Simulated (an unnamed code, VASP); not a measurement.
# Ca8F15 (fluorine vacancy hop in CaF2): VASP beside the unnamed code, part 2 of 2

Aim: how closely do two programs agree when they are given the same cell, functional and k mesh? The cell is taken from a series of runs on this material, whose earlier steps may have relaxed, scaled, displaced or heated it; both programs get it as it stands.

VASP 6.6.1 and the unnamed code.

So far: The starting structure; the unnamed code: single point, HSE06.

### Step 3. VASP: single point, HSE06

Level of this step: HSE06; plane waves and PAW (Ca_sv, F) (VASP).

The same cell, functional, mesh and smearing now go to VASP, with its own data sets.

Lines of VASP's logs that name or quote its potential files are left out.

The run reads the wave functions of an earlier VASP run, which isn't shown here.

File INCAR:

```
SYSTEM = Ca8F15
PREC = Accurate
ENCUT = 520
EDIFF = 1E-06
NELM = 100
ISMEAR = -1
SIGMA = 0.01
LREAL = Auto
ALGO = Normal
LHFCALC = .TRUE.
AEXX = 0.25
GGA = PE
HFSCREEN = 0.208
LASPH = .TRUE.
NELECT = 184
NBANDS = 115
PRECFOCK = Fast
LORBIT = 11
LWAVE = .FALSE.
LCHARG = .FALSE.
ISIF = 2
```

File POSCAR:

```
Ca8F15
1.0
    0.0000000000      5.5104352067      5.5104352067
    5.5104352067      0.0000000000      5.5104352067
    5.5104352067      5.5104352067      0.0000000000
Ca F
8 15
Direct
    0.9933812290      0.9933812290      0.0212369060
    0.9934422350      0.9934422350      0.4990520923
    0.0051198220      0.4968057143      0.0024155710
    0.9933812290      0.5156270493      0.4989910863
    0.4968057143      0.0051198220      0.0024155710
    0.5156270493      0.9933812290      0.4989910863
    0.4968447743      0.4968447743      0.0024546300
    0.4968057143      0.4968057143      0.5107296783
    0.1232890421      0.1232890421      0.1300735491
    0.3548930372      0.3548930372      0.3987823122
    0.3740051702      0.3740051702      0.8796150275
    0.1232179811      0.6242840254      0.1298938821
    0.3547166482      0.8933602525      0.3989701092
    0.1232890421      0.6244636934      0.6288988994
    0.3548930372      0.8931724555      0.8605028945
    0.6242840254      0.1232179811      0.1298938821
    0.8933602525      0.3547166482      0.3989701092
    0.6244636934      0.1232890421      0.6288988994
    0.8931724555      0.3548930372      0.8605028945
    0.6237548634      0.6237548634      0.1293647191
    0.8740436145      0.8740436145      0.3796534702
    0.6242840254      0.6242840254      0.6288278374
    0.8933602525      0.8933602525      0.8603265055
```

File KPOINTS:

```
Automatic mesh
0
Gamma
1 1 1
0 0 0
```

The projector-augmented-wave data sets are Ca_sv and F (PBE family, release 64).

On the command line:

```sh
> export OMP_NUM_THREADS=4
> mpirun -np 1 vasp_gam
```

Numbers of over 12 decimals in the logs are rounded to 6 here.

The log of the run:

```text
[banner, memory and clock lines left out]
running    1 mpi-ranks, on    1 nodes
 distrk:  each k-point on    1 cores,    1 groups
 distr:  one band on    1 cores,    1 groups
 Offloading initialized ...    1 GPUs detected
 POSCAR found type information on POSCAR CaF
 POSCAR found :  2 types and      23 ions
 LDA part: xc-table for (Slater+PW92), standard interpolation
 found WAVECAR, reading the header
 POSCAR, INCAR and KPOINTS ok, starting setup
 FFT: planning ... GRIDC
 FFT: planning ... GRID_SOFT
 FFT: planning ... GRID
 reading WAVECAR
 the WAVECAR file was read successfully
 initial charge from wavefunction
 entering main loop
       N       E                     dE             d eps       ncg     rms          rms(c)
DAV:   1    -0.159956375190E+03   -0.15996E+03   -0.48186E+00   292   0.871E+00    0.151E+00
DAV:   2    -0.159955166461E+03    0.12087E-02   -0.32614E-01   292   0.220E+00    0.907E-01
DAV:   3    -0.159931879498E+03    0.23287E-01   -0.85486E-02   292   0.100E+00    0.585E-01
DAV:   4    -0.159929621969E+03    0.22575E-02   -0.10761E-02   340   0.327E-01    0.398E-01
DAV:   5    -0.159927966886E+03    0.16551E-02   -0.16495E-03   297   0.167E-01    0.203E-01
DAV:   6    -0.159927488628E+03    0.47826E-03   -0.42501E-04   316   0.792E-02    0.107E-01
DAV:   7    -0.159927330817E+03    0.15781E-03   -0.93976E-05   345   0.379E-02    0.629E-02
DAV:   8    -0.159927282916E+03    0.47902E-04   -0.39324E-05   337   0.229E-02    0.387E-02
DAV:   9    -0.159927270792E+03    0.12124E-04   -0.12360E-05   265   0.146E-02    0.232E-02
DAV:  10    -0.159927268781E+03    0.20110E-05   -0.45731E-06   260   0.877E-03    0.138E-02
DAV:  11    -0.159927269282E+03   -0.50139E-06   -0.13430E-06   185   0.506E-03
   1 F= -.15992727E+03 E0= -.15992727E+03  d E =-.568344E-13
```

OUTCAR, selected parts (step 3):

```text
NELECT = 184

 ion  position               nearest neighbor table
   1  0.993  0.993  0.021-  21 2.28  23 2.31  15 2.32  19 2.32   9 2.35  16 2.35  12 2.35
   2  0.993  0.993  0.499-  21 2.28  17 2.32  13 2.32  23 2.32  14 2.35  18 2.35   9 2.35
   3  0.005  0.497  0.002-  11 2.35  12 2.37  14 2.38   9 2.38  20 2.43  19 2.52  17 2.53  23 2.53

  LATTYP: Found a face centered cubic cell.
 ALAT       =    11.0208704134

 Subroutine GETGRP returns: Found  6 space group operations
 (whereof  2 operations were pure point group operations)

The static configuration has the point symmetry C_1h.
 The point group associated with its full space group is C_3v.

 Found      1 irreducible k-points:

   k-points           NKPTS =      1   k-points in BZ     NKDIM =      1   number of bands    NBANDS=    115

   dimension x,y,z NGX =    60 NGY =   60 NGZ =   60
   dimension x,y,z NGXF=   120 NGYF=  120 NGZF=  120

   ENCUT  =  520.0 eV  38.22 Ry    6.18 a.u.  14.49 14.49 14.49*2*pi/ulx,y,z

 k-points in reciprocal lattice and weights: Automatic mesh
   0.00000000  0.00000000  0.00000000       1.000

  exchange ACFDT corr.  =         0.00000000  see jH, gK, PRB 81, 115126

 average (electrostatic) potential at core
       1 -41.0861       2 -41.0831       3 -41.4542       4 -41.0861       5 -41.4542
       6 -41.0861       7 -41.4517       8 -41.4542       9 -69.7355      10 -69.7264
      11 -69.8148      12 -69.7323      13 -69.7244      14 -69.7355      15 -69.7265
      16 -69.7323      17 -69.7244      18 -69.7355      19 -69.7265      20 -69.9602
      21 -70.3990      22 -69.7323      23 -69.7244

 E-fermi :  -2.5668

 k-point     1 :       0.0000    0.0000    0.0000
  band No.  band energies     occupation
    ...
     88      -3.0933      2.00000
     89      -3.0882      2.00000
     90      -2.8785      2.00000
     91      -2.8782      2.00000
     92      -2.8782      2.00000
     93       5.6460      0.00000
     94       7.5399      0.00000
     95       7.5418      0.00000
     96       7.5418      0.00000
     97       7.6240      0.00000
    ...

  Total       -9.0685763     -9.0685763     -9.0685763      0.0409584      0.0409584      0.0409584
  in kB      -43.4172188    -43.4172188    -43.4172188      0.1960948      0.1960948      0.1960948
  external PRESSURE =     -43.4172188 kB  Pullay stress =       0.0000000 kB

  energy-cutoff  :      520.00
  volume of cell :      334.65
      direct lattice vectors                 reciprocal lattice vectors
     0.000000000  5.510435207  5.510435207    -0.090736935  0.090736935  0.090736935
     5.510435207  0.000000000  5.510435207     0.090736935 -0.090736935  0.090736935
     5.510435207  5.510435207  0.000000000     0.090736935  0.090736935 -0.090736935

 POSITION                                       TOTAL-FORCE (eV/Angst)
 -----------------------------------------------------------------------------------
      5.59099      5.59099     10.94793         0.020630      0.020630     -0.020776
      8.22429      8.22429     10.94860        -0.017655     -0.017655     -0.017655
      2.75093      0.04152      2.76583         0.008361     -0.006219     -0.006219
      5.59099      8.22362      8.31529         0.020630     -0.020776      0.020630
      0.04152      2.75093      2.76583        -0.006219      0.008361     -0.006219
      8.22362      5.59099      8.31529        -0.020776      0.020630      0.020630
      2.75136      2.75136      5.47566         0.007054      0.007054      0.007054
      5.55196      5.55196      5.47523        -0.006219     -0.006219      0.008361
      1.39614      1.39614      1.35875         0.005817      0.005817      0.015872
      4.15308      4.15308      3.91123        -0.005523     -0.005523     -0.001635
      6.90799      6.90799      4.12186        -0.010635     -0.010635     -0.010635
      4.15585      1.39476      4.11906         0.003197      0.007703      0.007703
      7.12130      4.15314      6.87745        -0.006846     -0.009360     -0.009360
      6.90657      4.14488      4.12044         0.005817      0.015872      0.005817
      9.66351      6.69736      6.87738        -0.005523     -0.001635     -0.005523
      1.39476      4.15585      4.11906         0.007703      0.003197      0.007703
      4.15314      7.12130      6.87745        -0.009360     -0.006846     -0.009360
      4.14488      6.90657      4.12044         0.015872      0.005817      0.005817
      6.69736      9.66351      6.87738        -0.001635     -0.005523     -0.005523
      4.15002      4.15002      6.87432         0.007740      0.007740      0.007740
      6.90842      6.90842      9.63272        -0.010774     -0.010774     -0.010774
      6.90519      6.90519      6.88015         0.007703      0.007703      0.003197
      9.66358      9.66358      9.84561        -0.009360     -0.009360     -0.006846
 -----------------------------------------------------------------------------------
    total drift:                               -0.018995     -0.019028     -0.018854

  FREE ENERGIE OF THE ION-ELECTRON SYSTEM (eV)
  ---------------------------------------------------
  free  energy   TOTEN  =      -159.9272692820 eV

  energy  without entropy=     -159.9272692820  energy(sigma->0) =     -159.92726928

 total charge
# of ion       s       p       d       tot
------------------------------------------
    1        2.018   5.875   0.186   8.079
    2        2.018   5.875   0.186   8.079
    3        2.010   5.862   0.147   8.018
    4        2.018   5.875   0.186   8.079
    5        2.010   5.862   0.147   8.018
    6        2.018   5.875   0.186   8.079
    7        2.010   5.862   0.147   8.018
    8        2.010   5.862   0.147   8.018
    9        1.740   4.422   0.000   6.162
   10        1.739   4.410   0.000   6.150
   11        1.740   4.425   0.000   6.166
   12        1.740   4.422   0.000   6.162
   13        1.739   4.410   0.000   6.150
   14        1.740   4.422   0.000   6.162
   15        1.739   4.410   0.000   6.150
   16        1.740   4.422   0.000   6.162
   17        1.739   4.410   0.000   6.150
   18        1.740   4.422   0.000   6.162
   19        1.739   4.410   0.000   6.150
   20        1.738   4.405   0.000   6.143
   21        1.743   4.440   0.000   6.182
   22        1.740   4.422   0.000   6.162
   23        1.739   4.410   0.000   6.150
--------------------------------------------------
tot         42.207 113.208   1.334 156.749
```

The run ends at a pressure of -4.34 GPa, with forces up to 0.036 eV/Å.

### Step 4. Side by side

Known differences besides the potentials themselves: exact exchange at q = 0 is treated differently, which shows on coarse meshes; VASP keeps PBE cores, the unnamed code makes them for the functional; the cutoff is 420 eV in the unnamed code and 520 eV in VASP (PREC = Accurate, projectors in real space); VASP takes a coarser grid for exact exchange (PRECFOCK = Fast). Total energies have different zeros and are not compared.

The two programs side by side:

| quantity | unnamed code | VASP | difference |
| --- | --- | --- | --- |
| gap on the k mesh (eV) | 8.512 | 8.524 | -0.012 |

The largest component of a force difference here is 18 meV/Å. A gap on the mesh is an upper bound, since the band edges may lie between its points. The cell carries a charge of +1 e against a uniform background, so its pressure also hangs on how the neutralising background is counted, and in a defect's cell a gap may be the spacing between its levels.

### Step 5. Results

```yaml
difference_in_gap_on_the_k_mesh_single_point_hse06: -0.012 eV
r_m_s_force_difference_single_point_hse06: 9.2 meV/Å
```

**Reading.** The r.m.s. force difference is 9.2 meV/Å (single point, HSE06), within the 12 meV/Å picked in this series as the mark of a large difference. Such differences can come from data sets, numerical settings and the points named under the comparisons, not from the functional's error against experiment.

[Lines on the potential files, build, host, timing and source positions are cut from VASP's logs without a mark.]

[Logs are printed without paths, hosts, clocks, repeated set-up lines and the standing remarks that a program may print on its own settings, such as how far it seeks lower states.]

[Hosts, paths, dates, database ids (printed as entryN), source tags and the programs' standing remarks are cut or masked in the printed files.]

[VASP runs that did not converge can be left out without a line of their own.]
